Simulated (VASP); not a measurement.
# ThB2Os2 (P1) in VASP: notebook

Runs on ThB2Os2. Level: PBEsol. Tasks: single point.

All numbers are computed with VASP 6.6.1; they aren't measurements. Logs are shortened: lines on timing, memory, paths and dates and some standing lists are left out, and cuts for length are marked.

## (1) The cell of the first run

The typed cell holds 10 atoms: a = 6.749 Å, b = 5.998 Å, c = 5.581 Å, α = 71.20°, β = 57.27°, γ = 51.52°.

## (2) Single point, PBEsol

INCAR reads:

```
PREC = Accurate
ENCUT = 520
EDIFF = 1E-6
ISMEAR = 0
SIGMA = 0.05
LREAL = F
LASPH = T
NELM = 200
ALGO = Normal
ISIF = 2
LWAVE = F
LCHARG = T
GGA = PS
LELF = T
LVHAR = T
NBANDS = 45
GGA_COMPAT = F
LMAXMIX = 6
```

KPOINTS reads:

```
Automatic mesh
0
Gamma
  3 3 3
```

POSCAR reads:

```
ThB2Os2
1.0
    0.0000000000      4.5128376873      5.0188125603
    3.2842241845      0.0000000000      5.0188125603
    3.2842241845      4.5128376873      0.0000000000
B Os Th
4 4 2
Direct
    0.3211962919      0.6883140134      0.2988497177
    0.6713031942      0.3331453561      0.6941203878
    0.5650384767      0.9288758526      0.5757120569
    0.9452720550      0.5435089883      0.9441732543
    0.6447087852      0.6399835444      0.3450119426
    0.3710803223      0.3632734628      0.6290759680
    0.6246907455      0.6214759374      0.8747562697
    0.9030944738      0.8930423398      0.5923306816
   -0.0098067989     -0.0150084334      0.0097088561
    0.2239525711      0.2507226576      0.2879187081
```

Potentials or basis: VASP PAW PBE potentials, release 64 (B, Os, Th).

Launch:

```sh
cat potpaw_PBE.64/B/POTCAR potpaw_PBE.64/Os/POTCAR potpaw_PBE.64/Th/POTCAR > POTCAR
mpirun -np 1 vasp_std > vasp.out
```

OUTCAR:

```text
PREC = Accurate
   ENCUT = 520
   EDIFF = 1E-6
   ISMEAR = 0
   LREAL = F
   LASPH = T
   NELM = 200
   ISIF = 2
   GGA = PS

 ion  position               nearest neighbor table
   1  0.321  0.688  0.299-   8 2.03   7 2.08   5 2.17   6 2.20   9 2.80
   2  0.671  0.333  0.694-   7 2.05   6 2.14   8 2.15   5 2.21   9 2.87  10 2.93
   3  0.565  0.929  0.576-   7 2.04   6 2.10   5 2.12   8 2.21  10 2.84
   4  0.945  0.544  0.944-   5 1.98   6 2.10   7 2.14   8 2.35  10 2.81
   5  0.645  0.640  0.345-   4 1.98   3 2.12   1 2.17   2 2.21   7 2.74   6 2.76   7 2.85  10 2.93
                            10 2.98   9 3.47
   6  0.371  0.363  0.629-   4 2.10   3 2.10   2 2.14   1 2.20   5 2.76   8 2.80   8 2.81  10 2.96
                            10 3.20   9 3.49   9 3.51
   7  0.625  0.621  0.875-   3 2.04   2 2.05   1 2.08   4 2.14   5 2.74   8 2.76   5 2.85   9 3.10
                             9 3.11  10 3.35
   8  0.903  0.893  0.592-   1 2.03   2 2.15   3 2.21   4 2.35   7 2.76   6 2.80   6 2.81   9 2.90
                             9 2.96  10 3.41  10 3.50
   9  0.990  0.985  0.010-   1 2.80   2 2.87   8 2.90   8 2.96   7 3.10   7 3.11   5 3.47   6 3.49
                             6 3.51  10 3.66  10 3.73  10 3.79
  10  0.224  0.251  0.288-   4 2.81   3 2.84   2 2.93   5 2.93   6 2.96   5 2.98   6 3.20   7 3.35
                             8 3.41   8 3.50   9 3.66   9 3.73   9 3.79

  LATTYP: Found a face centered orthorhombic cell.
 ALAT       =     6.5684483690
 B/A-ratio  =     1.3740955044
 C/A-ratio  =     1.5281577256

  Lattice vectors:

 A1 = (   0.0000000000,   4.5128376873,   5.0188125603)
 A2 = (   3.2842241845,   0.0000000000,   5.0188125603)
 A3 = (   3.2842241845,   4.5128376873,   0.0000000000)

Analysis of symmetry for initial positions (statically):
=====================================================================
 Subroutine PRICEL returns:
 Original cell was already a primitive cell.

 Routine SETGRP: Setting up the symmetry group for a
 face centered orthorhombic supercell.

 Subroutine GETGRP returns: Found  1 space group operations
 (whereof  1 operations were pure point group operations)
 out of a pool of  8 trial point group operations.

The static configuration has the point symmetry C_1 .

Analysis of symmetry for dynamics (positions and initial velocities):
=====================================================================
 Subroutine PRICEL returns:
 Original cell was already a primitive cell.

 Routine SETGRP: Setting up the symmetry group for a
 face centered orthorhombic supercell.

 Subroutine GETGRP returns: Found  1 space group operations
 (whereof  1 operations were pure point group operations)
 out of a pool of  8 trial point group operations.

The dynamic configuration has the point symmetry C_1 .

 Subroutine INISYM returns: Found  1 space group operations
 (whereof  1 operations are pure point group operations),
 and found     1 'primitive' translations

----------------------------------------------------------------------------------------

                                     Primitive cell

  volume of cell :     148.7694

  direct lattice vectors                    reciprocal lattice vectors
     0.000000000  4.512837687  5.018812560    -0.152242957  0.110795033  0.099625159
     3.284224185  0.000000000  5.018812560     0.152242957 -0.110795033  0.099625159
     3.284224185  4.512837687  0.000000000     0.152242957  0.110795033 -0.099625159

  length of vectors
     6.749383935  5.997883628  5.581382668     0.213022603  0.213022603  0.213022603

  position of ions in fractional coordinates (direct lattice)
     0.321196292  0.688314013  0.298849718
     0.671303194  0.333145356  0.694120388
     0.565038477  0.928875853  0.575712057
     0.945272055  0.543508988  0.944173254
     0.644708785  0.639983544  0.345011943
     0.371080322  0.363273463  0.629075968
     0.624690745  0.621475937  0.874756270
     0.903094474  0.893042340  0.592330682
     0.990193201  0.984991567  0.009708856
     0.223952571  0.250722658  0.287918708

  ion indices of the primitive-cell ions
   primitive index   ion index
                 1           1
                 2           2
                 3           3
                 4           4
                 5           5
                 6           6
                 7           7
                 8           8
                 9           9
                10          10

----------------------------------------------------------------------------------------

 KPOINTS: Automatic mesh

Automatic generation of k-mesh.
 Grid dimensions read from file:
 generate k-points for:    3    3    3

 Generating k-lattice:

  Cartesian coordinates                     Fractional coordinates (reciprocal lattice)
    -0.050747652  0.036931678  0.033208386     0.333333333 -0.000000000 -0.000000000
     0.050747652 -0.036931678  0.033208386     0.000000000  0.333333333  0.000000000
     0.050747652  0.036931678 -0.033208386     0.000000000  0.000000000  0.333333333

  Length of vectors
     0.071007534  0.071007534  0.071007534

  Shift w.r.t. Gamma in fractional coordinates (k-lattice)
     0.000000000  0.000000000  0.000000000

 Subroutine IBZKPT returns following result:
 ===========================================

 Found     14 irreducible k-points:

 Following reciprocal coordinates:
            Coordinates               Weight
  0.000000  0.000000  0.000000      1.000000
  0.333333 -0.000000  0.000000      2.000000
 -0.333333 -0.333333 -0.333333      2.000000
  0.000000  0.000000  0.333333      2.000000
 -0.000000  0.333333  0.000000      2.000000
  0.333333  0.333333  0.000000      2.000000
 -0.333333  0.333333  0.000000      2.000000
  0.333333  0.333333 -0.333333      2.000000
  0.333333  0.000000  0.333333      2.000000
 -0.333333  0.000000  0.333333      2.000000
  0.333333 -0.333333  0.333333      2.000000
  0.000000  0.333333  0.333333      2.000000
 -0.333333  0.333333  0.333333      2.000000
  0.000000 -0.333333  0.333333      2.000000
   k-points           NKPTS =     14   k-points in BZ     NKDIM =     14   number of bands    NBANDS=     45
   number of dos      NEDOS =    301   number of ions     NIONS =     10
   total plane-waves  NPLWV = 100800
   dimension x,y,z NGX =    50 NGY =   48 NGZ =   42
   dimension x,y,z NGXF=   100 NGYF=   96 NGZF=   84
   ions per type =               4   4   2
   NGX,Y,Z   is equivalent  to a cutoff of  12.32, 13.30, 12.51 a.u.
   NGXF,Y,Z  is equivalent  to a cutoff of  24.63, 26.61, 25.02 a.u.
 SYSTEM =  unknown system
   PREC   = accura    normal or accurate (medium, high low for compatibility)
   ISTART =      0    job   : 0-new  1-cont  2-samecut
   ICHARG =      2    charge: 1-file 2-atom 10-const
   ISPIN  =      1    spin polarized calculation?
   LNONCOLLINEAR =      F non collinear calculations
   LSORBIT =      F    spin-orbit coupling
   LASPH  =      T    aspherical Exc in radial PAW
   ENCUT  =  520.0 eV  38.22 Ry    6.18 a.u.  12.55 11.15 10.38*2*pi/ulx,y,z
   NELM   =    200;   NELMIN=  2; NELMDL= -5     # of ELM steps
   EDIFF  = 0.1E-05   stopping-criterion for ELM
   LREAL  =      F    real-space projection
   EDIFFG = 0.1E-04   stopping-criterion for IOM
   NSW    =      0    number of steps for IOM
   IBRION =     -1    ionic relax: 0-MD 1-quasi-New 2-CG
   NFREE  =      0    steps in history (QN), initial steepest desc. (CG)
   ISIF   =      2    stress and relaxation
   ISYM   =      2    0-nonsym 1-usesym 2-fastsym
   POTIM  = 0.5000    time-step for ionic-motion
   TEBEG  =    0.0;   TEEND  =   0.0 temperature during run
   PSTRESS=    0.0 pullay stress
   NELECT =      68.0000    total number of electrons
   NUPDOWN=      -1.0000    fix difference up-down
   EMIN   =  10.00;   EMAX   =-10.00  energy-range for DOS
   EFERMI =   0.00;   METHOD = LEGACY
   ISMEAR =     0;   SIGMA  =   0.05  broadening in eV -4-tet -1-fermi 0-gaus
   EFERMI_NEDOS =   21; number of points for ismear=-14 and -15
   IALGO  =     38    algorithm
   IMIX   =      4    mixing-type and parameters
     AMIX     =   0.40;   BMIX     =  1.00
     AMIX_MAG =   1.60;   BMIX_MAG =  1.00
  volume/ion in A,a.u.               =      14.88       100.39
  Fermi-wavevector in a.u.,A,eV,Ry     =   1.261072  2.383081 21.637389  1.590303
  Thomas-Fermi vector in A             =   2.394550
   LORBIT       =      0    0 simple, 1 ext, 2 COOP (PROOUT), +10 PAW based schemes
   GGA     = PS    functional components
   LHFCALC =     F    Hartree Fock is set to
   AEXX    =    0.0000 exact exchange contribution
   IVDW    =     0    specifies the selected vdW correction
   LEPSILON=     F    determine dielectric tensor
   LRPA    =     F    only Hartree local field effects (RPA)
 non-spin polarized calculation
 Gauss-broadening in eV      SIGMA  =   0.05
  energy-cutoff  :      520.00
  volume of cell :      148.77
 maximum number of plane-waves:      4027
 NGX is ok and might be reduce to    50
   NGX = 25   NGY = 23   NGZ = 21

 number of electron      68.0000001 magnetization

 Free energy of the ion-electron system (eV)
  ---------------------------------------------------
  ext. energy  EPLUGINS =         0.00000000
  ---------------------------------------------------
  free energy    TOTEN  =       -97.70580829 eV

  energy without entropy =      -97.70150401  energy(sigma->0) =      -97.70365615

 E-fermi :   7.7549     XC(G=0): -12.3303

 val. band max:        7.7227986293   @ k =   0.3333   0.3333   0.0000
 cond. band min:       7.7785021610   @ k =   0.3333   0.0000   0.3333
 fundamental gap:      0.0557035317
 Fermi energy:         7.7548910333

 k-point     1 :       0.0000    0.0000    0.0000
  band No.  band energies     occupation
      1     -31.4915      2.00000
      2     -31.3970      2.00000
      3      -9.9931      2.00000
      4      -9.8275      2.00000
      5      -9.6270      2.00000
      6      -9.4573      2.00000
[... 37 lines left out ...]
     44      10.6084      0.00000
     45      10.6316      0.00000
[... 583 lines left out ...]
      5      -9.6523      2.00000
      6      -9.5392      2.00000
[... 37 lines left out ...]
     44      10.3844      0.00000
     45      10.6692      0.00000

------------------------ aborting loop because EDIFF is reached ----------------------------------------

  FORCE on cell =-STRESS in cart. coord.  units (eV):
  Direction    XX          YY          ZZ          XY          YZ          ZX
  --------------------------------------------------------------------------------------
  -------------------------------------------------------------------------------------
  Total        2.4596838      2.3339600      1.8107721      0.3284100      0.0296621     -1.3605473
  in kB       26.4896601     25.1356730     19.5011808      3.5368242      0.3194470    -14.6524664
  external PRESSURE =      23.7088380 kB  Pullay stress =       0.0000000 kB

 VOLUME and BASIS-vectors are now :
 -----------------------------------------------------------------------------
  energy-cutoff  :      520.00
  volume of cell :      148.77
      direct lattice vectors                 reciprocal lattice vectors
     0.000000000  4.512837687  5.018812560    -0.152242957  0.110795033  0.099625159
     3.284224185  0.000000000  5.018812560     0.152242957 -0.110795033  0.099625159
     3.284224185  4.512837687  0.000000000     0.152242957  0.110795033 -0.099625159

 POSITION                                       TOTAL-FORCE (eV/Angst)
 -----------------------------------------------------------------------------------
      3.24207      2.79817      5.06654        -0.388255      0.589730      0.070655
      3.37377      6.16193      5.04114        -0.747507     -0.127952     -0.301826
      4.94140      5.14802      7.49768         0.132787     -0.652504      0.972484
      4.88588      8.52676      7.47191        -1.461962     -0.846981      1.573485
      3.23495      4.46645      6.44763         1.659335      0.636403     -1.130452
      3.25910      4.51354      3.68558         0.469826      0.004675     -0.348849
      4.91396      6.76676      6.25428        -0.114442      0.162779     -0.843202
      4.87830      6.74861      9.01447         1.107701      0.416030     -0.804210
      3.26682      4.51240      9.91308         0.102500      0.008253      0.262101
      1.76902      2.30999      2.38231        -0.759984     -0.190433      0.549815
 -----------------------------------------------------------------------------------
    total drift:                               -0.000133      0.000113      0.000089

  FREE ENERGIE OF THE ION-ELECTRON SYSTEM (eV)
  ---------------------------------------------------
  free  energy   TOTEN  =       -97.7058082908 eV

  energy  without entropy=      -97.7015040108  energy(sigma->0) =      -97.70365615
```

Run time: 2 min. Hardware: 1 thread of AMD EPYC 9R45 (Zen 5), shared host; peak memory 0.32 GiB.

What came out:

```
Free energy            : -97.7058 eV
Pressure               : 2.4 GPa
Largest force          : 2.309 eV/Å
Band gap on the k mesh : zero (band 34 reaches 7.78 eV, above the bottom of band 35 at 7.72 eV)
```

Forces on the atoms (eV/Å):
```
B   -0.388  0.590  0.071
B   -0.748 -0.128 -0.302
B    0.133 -0.653  0.972
B   -1.462 -0.847  1.573
Os   1.659  0.636 -1.130
Os   0.470  0.005 -0.349
Os  -0.114  0.163 -0.843
Os   1.108  0.416 -0.804
Th   0.102  0.008  0.262
Th  -0.760 -0.190  0.550
```

Stress tensor (GPa, compression positive):
```
 2.65  0.35 -1.47
 0.35  2.51  0.03
-1.47  0.03  1.95
```

Levels at points of the mesh, in eV from the Fermi level:
```
           k point  band 32  band 33  band 34  band 35  band 36  band 37
(0.00, 0.00, 0.00)    -0.92    -0.60    -0.11     0.06     0.45     1.07
```

Caveat: the k points lie up to 0.45 Å⁻¹ apart; the PAW data sets were made with another functional, which shifts forces and pressure a little; spin-orbit coupling is left out, which moves the levels of the heavy elements.

## (3) Single point, PBEsol

INCAR reads:

```
PREC = Accurate
ENCUT = 520
EDIFF = 1E-6
ISMEAR = 0
SIGMA = 0.05
LREAL = False
LASPH = True
NELM = 200
ALGO = Normal
ISIF = 2
LWAVE = False
LCHARG = True
GGA = PS
LELF = True
LVHAR = True
NBANDS = 45
GGA_COMPAT = False
LMAXMIX = 6
```

KPOINTS reads:

```
regular mesh
0
Gamma
  3 3 3
```

POSCAR reads:

```
ThB2Os2
1.0
    0.0000000000      4.5128376873      5.0188125603
    3.2842241845      0.0000000000      5.0188125603
    3.2842241845      4.5128376873      0.0000000000
B Os Th
4 4 2
Direct
    0.3042398447      0.7158612128      0.3305560861
    0.6824038863      0.3218647409      0.6859878946
    0.5598383977      0.9282960784      0.5727786726
    0.9424969033      0.5783608510      0.9216561159
    0.6483673509      0.6373387644      0.3521512392
    0.3655851501      0.3654638691      0.6294883072
    0.6091889610      0.6132372456      0.8888748889
    0.8930047952      0.8870363784      0.6125080264
    0.0105699662     -0.0222731329      0.0134619196
    0.2267061964      0.2676834566      0.2499453362
```

Potentials or basis: VASP PAW PBE potentials, release 64 (B, Os, Th).

Launch:

```sh
cat potpaw_PBE.64/B/POTCAR potpaw_PBE.64/Os/POTCAR potpaw_PBE.64/Th/POTCAR > POTCAR
mpirun -np 1 vasp_std > vasp.out
```

Wall time 1.9 min (1 thread of AMD EPYC 9R45 (Zen 5), shared host); peak memory 0.33 GiB.

Results (log left out):

```
Free energy            : -97.7640 eV
Pressure               : 2.4 GPa
Largest force          : 1.747 eV/Å
Band gap on the k mesh : zero (band 34 reaches 7.76 eV, above the bottom of band 35 at 7.65 eV)
```

Forces in eV/Å, atoms in the order of the input:
```
B   -1.509  0.201  0.262
B   -0.436 -0.069 -0.440
B    0.553 -0.060  0.983
B    0.025  0.126 -1.135
Os   0.142 -0.050 -0.689
Os  -0.395  0.501  0.290
Os   0.720  0.491  0.592
Os   1.152 -1.169 -0.600
Th   0.274 -1.120  0.352
Th  -0.525  1.148  0.385
```

Stress tensor (GPa, compression positive):
```
 2.64 -1.27 -0.43
-1.27  2.36  0.19
-0.43  0.19  2.06
```

Levels at points of the mesh, in eV from the Fermi level:
| k point | band 31 | band 32 | band 33 | band 34 | band 35 | band 36 | band 37 | band 38 |
| --- | --- | --- | --- | --- | --- | --- | --- | --- |
| (0.00, 0.00, 0.00) | -1.09 | -0.85 | -0.33 | -0.18 | -0.01 | 0.41 | 1.18 | 1.28 |

Caveat: the k points lie up to 0.45 Å⁻¹ apart; the PAW data sets were made with another functional, which shifts forces and pressure a little; spin-orbit coupling is left out, which moves the levels of the heavy elements.
